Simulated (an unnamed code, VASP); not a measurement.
## CdIn3: VASP beside the unnamed code

```
CELL_PARAMETERS angstrom
0.00000 3.60446 3.60446
3.60446 0.00000 3.60446
3.60446 3.60446 0.00000
ATOMIC_POSITIONS crystal
Cd 0.00000 0.00000 0.00000
In 0.25000 0.25000 0.25000
In 0.75000 0.75000 0.75000
In 0.50000 0.50000 0.50000
```

Alike in both runs: functional PBEsol; dispersion D3(BJ); k mesh 5 × 5 × 5; no spin polarisation.

The unnamed code relaxed the structure, and its values are those at the end. VASP's run is a single point on that final structure, the one shown.

```csv
,VASP,unnamed code
version,VASP 6.6.1,unnamed code
potentials or method,"VASP PAW PBE potentials, release 64 (Cd, In_d)","plane waves, PAW"
plane-wave cutoff (eV),520,420
occupations,"methfessel-paxton of order 1, width 0.1 eV","cold, width 0.1 eV"
valence electrons in the cell,51,59
```

```csv
,VASP,unnamed code,unnamed code less VASP
pressure (GPa),0.1,0.0,-0.13
```

VASP's potentials were made for PBE, not for PBEsol. VASP's potentials hold 51 valence electrons a cell and the unnamed code's 59, so a difference there can come from the potentials and not from the codes.
